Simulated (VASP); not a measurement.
# Ca2AsI (R-3m) in VASP: notebook, part 2 of 2

VASP 6.6.1. The steps go on from the part before.

## (3) Single point, r2SCAN

POSCAR reads:

```
Ca2AsI
1.0
    2.0724492580      1.1965291370      6.8522315996
   -2.0724492580      1.1965291370      6.8522315996
    0.0000000000     -2.3930582740      6.8522315996
Ca As I
2 1 1
Direct
    0.2351788838      0.2351788838      0.2351788838
    0.7648211162      0.7648211162      0.7648211162
    0.5000000000      0.5000000000      0.5000000000
    0.0000000000      0.0000000000      0.0000000000
```

INCAR.step1 reads:

```
SYSTEM = Ca2AsI
ALGO     = Normal         ! electronic algorithm
EDIFF    = 1E-5           ! SCF threshold, eV
ENCUT    = 550            ! plane-wave cutoff, eV
GGA      = PE             ! functional
GGA_COMPAT= .FALSE.      
ISMEAR   = 0              ! smearing method
LASPH    = .TRUE.         ! aspherical terms in the spheres
LCHARG   = .FALSE.        ! write CHGCAR
LREAL    = .FALSE.        ! projectors in reciprocal space
LWAVE    = .TRUE.         ! write WAVECAR
NBANDS   = 24             ! bands
NELM     = 120            ! most SCF steps
PREC     = Accurate       ! precision mode
SIGMA    = 0.01           ! smearing width, eV
```

INCAR.step2 reads:

```
SYSTEM = Ca2AsI
ALGO     = Normal         ! electronic algorithm
EDIFF    = 1E-6           ! SCF threshold, eV
ENCUT    = 550            ! plane-wave cutoff, eV
GGA_COMPAT= .FALSE.      
ISIF     = 2              ! what is computed and relaxed
ISMEAR   = 0              ! smearing method
ISTART   = 1            
LASPH    = .TRUE.         ! aspherical terms in the spheres
LCHARG   = .FALSE.        ! write CHGCAR
LMIXTAU  = .TRUE.       
LREAL    = .FALSE.        ! projectors in reciprocal space
LWAVE    = .FALSE.        ! write WAVECAR
METAGGA  = R2SCAN         ! meta-GGA
NBANDS   = 24             ! bands
NELM     = 120            ! most SCF steps
PREC     = Accurate       ! precision mode
SIGMA    = 0.01           ! smearing width, eV
```

KPOINTS reads:

```
k-points
0
G
  6 6 6
  0 0 0
```

Potentials or basis: VASP PAW PBE potentials, release 64 (Ca_sv, As, I).

The run is started by

```bash
cat potpaw_PBE.64/Ca_sv/POTCAR potpaw_PBE.64/As/POTCAR potpaw_PBE.64/I/POTCAR > POTCAR
cp INCAR.step1 INCAR
mpirun -np 1 vasp_std > vasp.out
cp INCAR.step2 INCAR
mpirun -np 1 vasp_std > vasp.out
```

OUTCAR:

```text
SYSTEM = Ca2AsI
   EDIFF = 1E-6
   ENCUT = 550
   ISIF = 2
   ISMEAR = 0
   ISTART = 1
   LASPH = .TRUE.
   LREAL = .FALSE.
   METAGGA = R2SCAN
   NELM = 120
   PREC = Accurate

 ion  position               nearest neighbor table
   1  0.235  0.235  0.235-   3 2.78   3 2.78   3 2.78   4 3.13   4 3.13   4 3.13
   2  0.765  0.765  0.765-   3 2.78   3 2.78   3 2.78   4 3.13   4 3.13   4 3.13
   3  0.500  0.500  0.500-   1 2.78   1 2.78   2 2.78   2 2.78   1 2.78   2 2.78
   4  0.000  0.000  0.000-   2 3.13   2 3.13   1 3.13   1 3.13   2 3.13   1 3.13

  LATTYP: Found a trigonal (rhomboedric) cell.
 ALAT       =     7.2580855463
 COS(alpha) =     0.8369376704

  Lattice vectors:

 A1 = (   2.0724492580,   1.1965291370,   6.8522315996)
 A2 = (  -2.0724492580,   1.1965291370,   6.8522315996)
 A3 = (   0.0000000000,  -2.3930582740,   6.8522315996)

Analysis of symmetry for initial positions (statically):
=====================================================================
[... 172 lines left out ...]
  free energy    TOTEN  =       -59.28726195 eV

  energy without entropy =      -59.28726195  energy(sigma->0) =      -59.28726195

 E-fermi :   4.8051     XC(G=0):  -9.9433

 val. band max:        4.7510122696   @ k =   0.0000   0.0000   0.0000
 cond. band min:       5.9600358860   @ k =   0.5000   0.5000  -0.0000
 fundamental gap:      1.2090236164
 Fermi energy:         4.8050667336

 k-point     1 :       0.0000    0.0000    0.0000
  band No.  band energies     occupation
      1     -36.9401      2.00000
      2     -36.9222      2.00000
      3     -17.3089      2.00000
      4     -17.1226      2.00000
      5     -17.0971      2.00000
      6     -17.0971      2.00000
[... 637 lines left out ...]
     23      10.4728      0.00000
     24      10.6781      0.00000

 [... further k-points ...]

------------------------ aborting loop because EDIFF is reached ----------------------------------------

  FORCE on cell =-STRESS in cart. coord.  units (eV):
  Direction    XX          YY          ZZ          XY          YZ          ZX
  --------------------------------------------------------------------------------------
  -------------------------------------------------------------------------------------
  Total        6.5854732      6.5854732      6.5564628      0.0000000      0.0000000      0.0000000
  in kB      103.4920764    103.4920764    103.0361724      0.0000000      0.0000000      0.0000000
  external PRESSURE =     103.3401084 kB  Pullay stress =       0.0000000 kB

 VOLUME and BASIS-vectors are now :
 -----------------------------------------------------------------------------
  energy-cutoff  :      550.00
  volume of cell :      101.95
      direct lattice vectors                 reciprocal lattice vectors
     2.072449258  1.196529137  6.852231600     0.241260430  0.139291774  0.048645953
    -2.072449258  1.196529137  6.852231600    -0.241260430  0.139291774  0.048645953
     0.000000000 -2.393058274  6.852231600     0.000000000 -0.278583549  0.048645953

 POSITION                                       TOTAL-FORCE (eV/Angst)
 -----------------------------------------------------------------------------------
      0.00000      0.00000      4.83450         0.000000     -0.000000      0.037697
      0.00000      0.00000     15.72219         0.000000     -0.000000     -0.037697
      0.00000      0.00000     10.27835         0.000000      0.000000      0.000000
      0.00000      0.00000      0.00000         0.000000      0.000000      0.000000
 -----------------------------------------------------------------------------------
    total drift:                               -0.000000     -0.000000      0.000000

  FREE ENERGIE OF THE ION-ELECTRON SYSTEM (eV)
  ---------------------------------------------------
  free  energy   TOTEN  =       -59.2872619500 eV

  energy  without entropy=      -59.2872619500  energy(sigma->0) =      -59.28726195
```

It took 7.9 min on 1 thread of Intel Xeon 6975P-C (Granite Rapids), shared host; peak memory 0.51 GiB.

Results:

- Free energy: -59.2873 eV
- Pressure: 10.3 GPa
- Largest force: 0.038 eV/Å
- Band gap on the k mesh: 1.21 eV (least direct gap 1.62 eV)

Forces on the atoms (eV/Å):
```
Ca   0.000  0.000  0.038
Ca   0.000  0.000 -0.038
As   0.000  0.000  0.000
I    0.000  0.000  0.000
```

Caveat: the cell stands under pressure; the PAW data sets were made with another functional, which shifts forces and pressure a little; spin-orbit coupling is left out, which moves the levels of the heavy elements. A k mesh can miss the band edges.
